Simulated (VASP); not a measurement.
# PIr2 (Fm-3m) in VASP: a series of runs

Runs on PIr2. Level: r2SCAN. Tasks: single point.

Everything below comes from runs of VASP 6.6.1. Logs are shortened: lines on timing, memory, paths and dates and some standing lists are left out, and cuts for length are marked.

### 1 The cell of the first run

The structure is cubic, space group Fm-3m (No. 225). The conventional cell has a = 5.376 Å, b = 5.376 Å, c = 5.376 Å, α = 90.00°, β = 90.00°, γ = 90.00°. Within 3.1 Å of P (site symmetry m-3m) lie 8 Ir at 2.33 Å. Within 3.1 Å of Ir (site symmetry -43m) lie 4 P at 2.33 Å and 6 Ir at 2.69 Å.

### 2 Single point, r2SCAN (12.95 Å³/atom)

POSCAR reads:

```
PIr2
1.0
    0.0000000000      2.6880020545      2.6880020545
    2.6880020545      0.0000000000      2.6880020545
    2.6880020545      2.6880020545      0.0000000000
P Ir
1 2
Direct
    0.0000000000      0.0000000000      0.0000000000
    0.2500000000      0.2500000000      0.2500000000
    0.7500000000      0.7500000000      0.7500000000
```

INCAR.step1 reads:

```
SYSTEM = PIr2
PREC = Accurate ; ENCUT = 550
ISMEAR = 0 ; SIGMA = 0.1
LREAL = .FALSE. ; LASPH = .TRUE.
NELM = 120 ; NBANDS = 26
GGA = PE ; ALGO = Normal
EDIFF = 1E-5 ; LWAVE = .TRUE.
LCHARG = .FALSE. ; GGA_COMPAT = .FALSE.
```

INCAR.step2 reads:

```
SYSTEM = PIr2
PREC = Accurate ; ENCUT = 550
EDIFF = 1E-6 ; ISMEAR = 0
SIGMA = 0.1 ; LREAL = .FALSE.
LASPH = .TRUE. ; NELM = 120
ALGO = Normal ; ISIF = 2
LWAVE = .FALSE. ; LCHARG = .FALSE.
METAGGA = R2SCAN ; LMIXTAU = .TRUE.
NBANDS = 26 ; ISTART = 1
GGA_COMPAT = .FALSE.
```

KPOINTS reads:

```
Automatic mesh
0
G
  14 14 14
  0 0 0
```

Potentials or basis: VASP PAW PBE potentials, release 64 (P, Ir_sv_GW).

The run is started by

```console
> cat potpaw_PBE.64/P/POTCAR potpaw_PBE.64/Ir_sv_GW/POTCAR > POTCAR
> cp INCAR.step1 INCAR
> mpirun -np 1 vasp_std > vasp.out
> cp INCAR.step2 INCAR
> mpirun -np 1 vasp_std > vasp.out
```

OUTCAR:

```text
SYSTEM = PIr2
   PREC = Accurate
   ENCUT = 550
   EDIFF = 1E-6
   ISMEAR = 0
   LREAL = .FALSE.
   LASPH = .TRUE.
   NELM = 120
   ISIF = 2
   METAGGA = R2SCAN
   ISTART = 1

 ion  position               nearest neighbor table
   1  0.000  0.000  0.000-   3 2.33   3 2.33   3 2.33   2 2.33   3 2.33   2 2.33   2 2.33   2 2.33

   2  0.250  0.250  0.250-   1 2.33   1 2.33   1 2.33   1 2.33   3 2.69   3 2.69   3 2.69   3 2.69
                             3 2.69   3 2.69
   3  0.750  0.750  0.750-   1 2.33   1 2.33   1 2.33   1 2.33   2 2.69   2 2.69   2 2.69   2 2.69
                             2 2.69   2 2.69

  LATTYP: Found a face centered cubic cell.
 ALAT       =     5.3760041090

  Lattice vectors:

 A1 = (   0.0000000000,   2.6880020545,   2.6880020545)
 A2 = (   2.6880020545,   0.0000000000,   2.6880020545)
 A3 = (   2.6880020545,   2.6880020545,   0.0000000000)

Analysis of symmetry for initial positions (statically):
=====================================================================
 Subroutine PRICEL returns:
 Original cell was already a primitive cell.

 Routine SETGRP: Setting up the symmetry group for a
 face centered cubic supercell.

 Subroutine GETGRP returns: Found 48 space group operations
 (whereof 48 operations were pure point group operations)
 out of a pool of 48 trial point group operations.

The static configuration has the point symmetry O_h .

Analysis of symmetry for dynamics (positions and initial velocities):
=====================================================================
 Subroutine PRICEL returns:
 Original cell was already a primitive cell.

 Routine SETGRP: Setting up the symmetry group for a
 face centered cubic supercell.

 Subroutine GETGRP returns: Found 48 space group operations
 (whereof 48 operations were pure point group operations)
 out of a pool of 48 trial point group operations.

The dynamic configuration has the point symmetry O_h .

 Subroutine INISYM returns: Found 48 space group operations
 (whereof 48 operations are pure point group operations),
 and found     1 'primitive' translations

----------------------------------------------------------------------------------------

                                     Primitive cell

  volume of cell :      38.8435

  direct lattice vectors                    reciprocal lattice vectors
     0.000000000  2.688002055  2.688002055    -0.186011763  0.186011763  0.186011763
     2.688002055  0.000000000  2.688002055     0.186011763 -0.186011763  0.186011763
     2.688002055  2.688002055  0.000000000     0.186011763  0.186011763 -0.186011763

  length of vectors
     3.801408961  3.801408961  3.801408961     0.322181824  0.322181824  0.322181824

  position of ions in fractional coordinates (direct lattice)
     0.000000000  0.000000000  0.000000000
     0.250000000  0.250000000  0.250000000
     0.750000000  0.750000000  0.750000000

  ion indices of the primitive-cell ions
   primitive index   ion index
                 1           1
                 2           2
                 3           3

----------------------------------------------------------------------------------------

 KPOINTS: Automatic mesh

Automatic generation of k-mesh.
 Grid dimensions read from file:
 generate k-points for:   14   14   14

 Generating k-lattice:

  Cartesian coordinates                     Fractional coordinates (reciprocal lattice)
    -0.013286554  0.013286554  0.013286554     0.071428571  0.000000000  0.000000000
     0.013286554 -0.013286554  0.013286554     0.000000000  0.071428571  0.000000000
     0.013286554  0.013286554 -0.013286554     0.000000000  0.000000000  0.071428571

  Length of vectors
     0.023012987  0.023012987  0.023012987

  Shift w.r.t. Gamma in fractional coordinates (k-lattice)
     0.000000000  0.000000000  0.000000000

 Subroutine IBZKPT returns following result:
 ===========================================

 Found    104 irreducible k-points:

 Following reciprocal coordinates:
            Coordinates               Weight
  0.000000  0.000000  0.000000      1.000000
  0.071429  0.000000  0.000000      8.000000
  0.142857  0.000000  0.000000      8.000000
  0.214286  0.000000  0.000000      8.000000
  0.285714  0.000000  0.000000      8.000000
  0.357143  0.000000  0.000000      8.000000
[... 16 lines left out ...]
  0.214286  0.142857  0.000000     24.000000
  0.285714  0.142857  0.000000     24.000000
 [... further k-points ...]
   k-points           NKPTS =    104   k-points in BZ     NKDIM =    104   number of bands    NBANDS=     26
   number of dos      NEDOS =    301   number of ions     NIONS =      3
   total plane-waves  NPLWV =  27000
   dimension x,y,z NGX =    30 NGY =   30 NGZ =   30
   dimension x,y,z NGXF=    60 NGYF=   60 NGZF=   60
   ions per type =               1   2
   NGX,Y,Z   is equivalent  to a cutoff of  13.12, 13.12, 13.12 a.u.
   NGXF,Y,Z  is equivalent  to a cutoff of  26.24, 26.24, 26.24 a.u.
 SYSTEM =  PIr2
   PREC   = accura    normal or accurate (medium, high low for compatibility)
   ISTART =      1    job   : 0-new  1-cont  2-samecut
   ICHARG =      0    charge: 1-file 2-atom 10-const
   ISPIN  =      1    spin polarized calculation?
   LNONCOLLINEAR =      F non collinear calculations
   LSORBIT =      F    spin-orbit coupling
   LASPH  =      T    aspherical Exc in radial PAW
   ENCUT  =  550.0 eV  40.42 Ry    6.36 a.u.   7.27  7.27  7.27*2*pi/ulx,y,z
   NELM   =    120;   NELMIN=  2; NELMDL=  0     # of ELM steps
   EDIFF  = 0.1E-05   stopping-criterion for ELM
   LREAL  =      F    real-space projection
   EDIFFG = 0.1E-04   stopping-criterion for IOM
   NSW    =      0    number of steps for IOM
   IBRION =     -1    ionic relax: 0-MD 1-quasi-New 2-CG
   NFREE  =      0    steps in history (QN), initial steepest desc. (CG)
   ISIF   =      2    stress and relaxation
   ISYM   =      2    0-nonsym 1-usesym 2-fastsym
   POTIM  = 0.5000    time-step for ionic-motion
   TEBEG  =    0.0;   TEEND  =   0.0 temperature during run
   PSTRESS=    0.0 pullay stress
   NELECT =      39.0000    total number of electrons
   NUPDOWN=      -1.0000    fix difference up-down
   EMIN   =  10.00;   EMAX   =-10.00  energy-range for DOS
   EFERMI =   0.00;   METHOD = LEGACY
   ISMEAR =     0;   SIGMA  =   0.10  broadening in eV -4-tet -1-fermi 0-gaus
   EFERMI_NEDOS =   21; number of points for ismear=-14 and -15
   IALGO  =     38    algorithm
   IMIX   =      4    mixing-type and parameters
     AMIX     =   0.40;   BMIX     =  1.00
     AMIX_MAG =   1.60;   BMIX_MAG =  1.00
  volume/ion in A,a.u.               =      12.95        87.38
  Fermi-wavevector in a.u.,A,eV,Ry     =   1.639294  3.097816 36.562717  2.687284
  Thomas-Fermi vector in A             =   2.730123
   LORBIT       =      0    0 simple, 1 ext, 2 COOP (PROOUT), +10 PAW based schemes
   METAGGA = R2SCAN    functional components
   LHFCALC =     F    Hartree Fock is set to
   AEXX    =    0.0000 exact exchange contribution
   IVDW    =     0    specifies the selected vdW correction
   LEPSILON=     F    determine dielectric tensor
   LRPA    =     F    only Hartree local field effects (RPA)
 non-spin polarized calculation
 Gauss-broadening in eV      SIGMA  =   0.10
  energy-cutoff  :      550.00
  volume of cell :       38.84
 maximum number of plane-waves:      1158
 NGX is ok and might be reduce to    30
   NGX = 15   NGY = 15   NGZ = 15

 number of electron      39.0000001 magnetization

 Free energy of the ion-electron system (eV)
  ---------------------------------------------------
  ext. energy  EPLUGINS =         0.00000000
  ---------------------------------------------------
  free energy    TOTEN  =      -115.81676871 eV

  energy without entropy =     -115.81423893  energy(sigma->0) =     -115.81550382

 E-fermi :  13.0580     XC(G=0): -14.9989

 val. band max:       13.0508606752   @ k =   0.5000   0.3571   0.1429
 cond. band min:      13.1059716755   @ k =  -0.1429   0.0714   0.0000
 fundamental gap:      0.0551110003
 Fermi energy:        13.0579632910

 k-point     1 :       0.0000    0.0000    0.0000
  band No.  band energies     occupation
      1     -81.5072      2.00000
      2     -81.4171      2.00000
      3     -38.0300      2.00000
      4     -38.0300      2.00000
      5     -38.0300      2.00000
      6     -37.6213      2.00000
[... 18 lines left out ...]
     25      18.5152      0.00000
     26      18.5152      0.00000

 k-point     2 :       0.0714    0.0000    0.0000
  band No.  band energies     occupation
      1     -81.5055      2.00000
      2     -81.4188      2.00000
      3     -38.0271      2.00000
      4     -38.0255      2.00000
      5     -38.0255      2.00000
      6     -37.6268      2.00000
[... 18 lines left out ...]
     25      19.0014      0.00000
     26      19.0014      0.00000

 k-point     3 :       0.1429    0.0000    0.0000
  band No.  band energies     occupation
      1     -81.5023      2.00000
      2     -81.4223      2.00000
      3     -38.0152      2.00000
      4     -38.0117      2.00000
      5     -38.0117      2.00000
      6     -37.6462      2.00000
[... 18 lines left out ...]
     25      19.8782      0.00000
     26      19.8782      0.00000

 k-point     4 :       0.2143    0.0000    0.0000
  band No.  band energies     occupation
      1     -81.4967      2.00000
      2     -81.4274      2.00000
      3     -37.9952      2.00000
      4     -37.9886      2.00000
      5     -37.9886      2.00000
      6     -37.6757      2.00000
[... 18 lines left out ...]
     25      20.7662      0.00000
     26      20.7662      0.00000
[... 496 lines left out ...]
      1     -81.5011      2.00000
      2     -81.4236      2.00000
      3     -38.0431      2.00000
      4     -38.0431      2.00000
      5     -37.9381      2.00000
      6     -37.7262      2.00000
[... 18 lines left out ...]
     25      20.0309      0.00000
     26      20.0309      0.00000

 k-point    23 :       0.2143    0.1429    0.0000
  band No.  band energies     occupation
      1     -81.4973      2.00000
      2     -81.4271      2.00000
      3     -38.0443      2.00000
      4     -38.0436      2.00000
      5     -37.8922      2.00000
      6     -37.7773      2.00000
[... 18 lines left out ...]
     25      20.6524      0.00000
     26      20.7028      0.00000

 k-point    24 :       0.2857    0.1429    0.0000
  band No.  band energies     occupation
      1     -81.4917      2.00000
      2     -81.4322      2.00000
      3     -38.0359      2.00000
      4     -38.0337      2.00000
      5     -37.8432      2.00000
      6     -37.8312      2.00000
[... 18 lines left out ...]
     25      21.2958      0.00000
     26      21.3951      0.00000

 [... further k-points ...]

------------------------ aborting loop because EDIFF is reached ----------------------------------------

  FORCE on cell =-STRESS in cart. coord.  units (eV):
  Direction    XX          YY          ZZ          XY          YZ          ZX
  --------------------------------------------------------------------------------------
  -------------------------------------------------------------------------------------
  Total        8.1465790      8.1465790      8.1465790     -0.0000000     -0.0000000      0.0000000
  in kB      336.0215046    336.0215046    336.0215046     -0.0000000     -0.0000000      0.0000000
  external PRESSURE =     336.0215046 kB  Pullay stress =       0.0000000 kB

 VOLUME and BASIS-vectors are now :
 -----------------------------------------------------------------------------
  energy-cutoff  :      550.00
  volume of cell :       38.84
      direct lattice vectors                 reciprocal lattice vectors
     0.000000000  2.688002055  2.688002055    -0.186011763  0.186011763  0.186011763
     2.688002055  0.000000000  2.688002055     0.186011763 -0.186011763  0.186011763
     2.688002055  2.688002055  0.000000000     0.186011763  0.186011763 -0.186011763

 POSITION                                       TOTAL-FORCE (eV/Angst)
 -----------------------------------------------------------------------------------
      0.00000      0.00000      0.00000         0.000000      0.000000      0.000000
      1.34400      1.34400      1.34400        -0.000000     -0.000000     -0.000000
      4.03200      4.03200      4.03200         0.000000      0.000000      0.000000
 -----------------------------------------------------------------------------------
    total drift:                               -0.000000      0.000000      0.000000

  FREE ENERGIE OF THE ION-ELECTRON SYSTEM (eV)
  ---------------------------------------------------
  free  energy   TOTEN  =      -115.8167687074 eV

  energy  without entropy=     -115.8142389325  energy(sigma->0) =     -115.81550382
```

Run time: 8.2 min. Hardware: 1 thread of Intel Xeon Platinum 8259CL at 2.50GHz (Skylake/Cascade Lake), shared host; peak memory 0.24 GiB.

What came out:

```yaml
Free_energy: -115.8168 eV
Pressure: 33.6 GPa
Band_gap_on_the_k_mesh: zero (an odd number of electrons rules out a gap without spin polarisation)
```

Levels at points of the mesh, in eV from the Fermi level:
```csv
k point,band 17,band 18,band 19,band 20,band 21,band 22,band 23,band 24
"(0.00, 0.00, 0.00)",-0.73,0.99,2.03,2.03,5.11,5.11,5.11,5.46
"(0.50, 0.00, 0.00)",-3.42,-3.09,-3.09,-2.96,4.90,5.20,5.20,9.00
"(0.50, 0.50, 0.00)",-3.01,-1.09,-1.09,-0.14,1.85,2.16,6.45,7.78
```

Caveat: the cell stands under pressure; the PAW data sets were made with another functional, which shifts forces and pressure a little; spin-orbit coupling is left out, which moves the levels of the heavy elements.

### 3 Single point, r2SCAN (13.80 Å³/atom)

This run uses another cell than the first one, of 13.80 Å³/atom.

POSCAR reads:

```
PIr2
1.0
    0.0000000000      2.7458261938      2.7458261938
    2.7458261938      0.0000000000      2.7458261938
    2.7458261938      2.7458261938      0.0000000000
P Ir
1 2
Direct
    0.0000000000      0.0000000000      0.0000000000
    0.2500000000      0.2500000000      0.2500000000
    0.7500000000      0.7500000000      0.7500000000
```

INCAR.step1 reads:

```
SYSTEM = PIr2
  PREC = Accurate
  ENCUT = 520
  ISMEAR = 0
  SIGMA = 0.1
  LREAL = .False.
  LASPH = .True.
  NELM = 80
  NBANDS = 18
  GGA = PE
  ALGO = Normal
  EDIFF = 1E-4
  LWAVE = .True.
  LCHARG = .False.
```

INCAR.step2 reads:

```
SYSTEM = PIr2
  PREC = Accurate
  ENCUT = 520
  EDIFF = 1E-6
  ISMEAR = 0
  SIGMA = 0.1
  LREAL = .False.
  LASPH = .True.
  NELM = 80
  ALGO = Normal
  ISIF = 2
  LWAVE = .False.
  LCHARG = .False.
  METAGGA = R2SCAN
  LMIXTAU = .True.
  NBANDS = 18
  ISTART = 1
```

KPOINTS reads:

```
Automatic mesh
0
Gamma
  14 14 14
  0 0 0
```

Potentials or basis: VASP PAW PBE potentials, release 64 (P, Ir).

The run is started by

```console
> cat potpaw_PBE.64/P/POTCAR potpaw_PBE.64/Ir/POTCAR > POTCAR
> cp INCAR.step1 INCAR
> mpirun -np 1 vasp_std > vasp.out
> cp INCAR.step2 INCAR
> mpirun -np 1 vasp_std > vasp.out
```

Wall time 5.4 min (1 thread of Oxide Virtual Turin-like, shared host); peak memory 0.19 GiB.

It converged, with:

| Item | Value |
| --- | --- |
| Free energy | -115.0778 eV |
| Pressure | 11.8 GPa |
| Band gap on the k mesh | zero (an odd number of electrons rules out a gap without spin polarisation) |

Levels at points of the mesh, in eV from the Fermi level:
```tsv
k point	band 10	band 11	band 12	band 13	band 14	band 15
(0.00, 0.00, 0.00)	0.90	1.81	1.81	4.79	4.79	4.79
(0.50, 0.00, 0.00)	-2.80	-2.80	-2.71	4.32	4.75	4.75
(0.50, 0.50, 0.00)	-0.96	-0.96	-0.15	1.65	1.94	5.93
```

Caveat: the cell stands under pressure; the PAW data sets were made with another functional, which shifts forces and pressure a little; spin-orbit coupling is left out, which moves the levels of the heavy elements.

### 4 Single point, r2SCAN (14.66 Å³/atom)

This run uses another cell than the first one, of 14.66 Å³/atom.

POSCAR reads:

```
PIr2
1.0
    0.0000000000      2.8013123793      2.8013123793
    2.8013123793      0.0000000000      2.8013123793
    2.8013123793      2.8013123793      0.0000000000
P Ir
1 2
Direct
    0.0000000000      0.0000000000      0.0000000000
    0.2500000000      0.2500000000      0.2500000000
    0.7500000000      0.7500000000      0.7500000000
```

INCAR.step1 reads:

```
  PREC = Accurate
  ENCUT = 520
  ISMEAR = 0
  SIGMA = 0.1
  LREAL = F
  LASPH = T
  NELM = 100
  NBANDS = 18
  GGA = PE
  ALGO = Normal
  EDIFF = 1E-4
  LWAVE = T
  LCHARG = F
```

INCAR.step2 reads:

```
  PREC = Accurate
  ENCUT = 520
  EDIFF = 1E-7
  ISMEAR = 0
  SIGMA = 0.1
  LREAL = F
  LASPH = T
  NELM = 100
  ALGO = Normal
  ISIF = 2
  LWAVE = F
  LCHARG = F
  METAGGA = R2SCAN
  LMIXTAU = T
  NBANDS = 18
  ISTART = 1
```

KPOINTS reads:

```
Automatic mesh
0
Gamma
  14 14 14
```

The run is started by

```console
> cat potpaw_PBE.64/P/POTCAR potpaw_PBE.64/Ir/POTCAR > POTCAR
> cp INCAR.step1 INCAR
> mpirun -np 1 vasp_std > vasp.out
> cp INCAR.step2 INCAR
> mpirun -np 1 vasp_std > vasp.out
```

Run time: 6.9 min. Hardware: 1 thread of Oxide Virtual Turin-like, shared host; peak memory 0.19 GiB.

It converged, with:

| Quantity | Value |
| --- | --- |
| Free energy | -115.1082 eV |
| Pressure | -6.9 GPa |
| Band gap on the k mesh | zero (an odd number of electrons rules out a gap without spin polarisation) |

Levels at points of the mesh, in eV from the Fermi level:
| k point | band 8 | band 9 | band 10 | band 11 | band 12 | band 13 | band 14 | band 15 | band 16 | band 17 |
| --- | --- | --- | --- | --- | --- | --- | --- | --- | --- | --- |
| (0.00, 0.00, 0.00) | -0.64 | -0.64 | 0.73 | 1.62 | 1.62 | 4.47 | 4.47 | 4.47 | 5.12 | 5.12 |
| (0.50, 0.00, 0.00) | -2.82 | -2.82 | -2.56 | -2.56 | -2.49 | 3.80 | 4.36 | 4.36 | 8.39 | 8.39 |
| (0.50, 0.50, 0.00) | -2.49 | -2.49 | -0.85 | -0.85 | -0.18 | 1.48 | 1.73 | 5.49 | 6.65 | 9.13 |

Caveat: the cell stands under tension; the PAW data sets were made with another functional, which shifts forces and pressure a little; spin-orbit coupling is left out, which moves the levels of the heavy elements.

### 5 Summary

| potentials or basis | cell | cutoff (eV) | gap on the mesh (eV) | pressure (GPa) |
| --- | --- | --- | --- | --- |
| VASP PAW PBE potentials, release 64 (P, Ir_sv_GW) | a = 3.801 Å, angles 60.0°, 3 atoms | 550 | none | 33.6 |
| VASP PAW PBE potentials, release 64 (P, Ir) | a = 3.883 Å, angles 60.0°, 3 atoms | 520 | none | 11.8 |
| VASP PAW PBE potentials, release 64 (P, Ir) | a = 3.962 Å, angles 60.0°, 3 atoms | 520 | none | -6.9 |

Alike in all rows: task single point; level r2SCAN; no spin polarisation; k mesh 14 × 14 × 14; smearing gaussian 0.1 eV.

Caveats: the PAW data sets were made with another functional, which shifts forces and pressure a little; spin-orbit coupling is left out, which moves the levels of the heavy elements; the cell stands under pressure (at least some runs); the cell stands under tension (at least some runs).

Total energies depend on the potentials used, so only differences within one code and one set of settings carry meaning.

The gap in the log of VASP goes by the Fermi energy; the results here count the filled bands.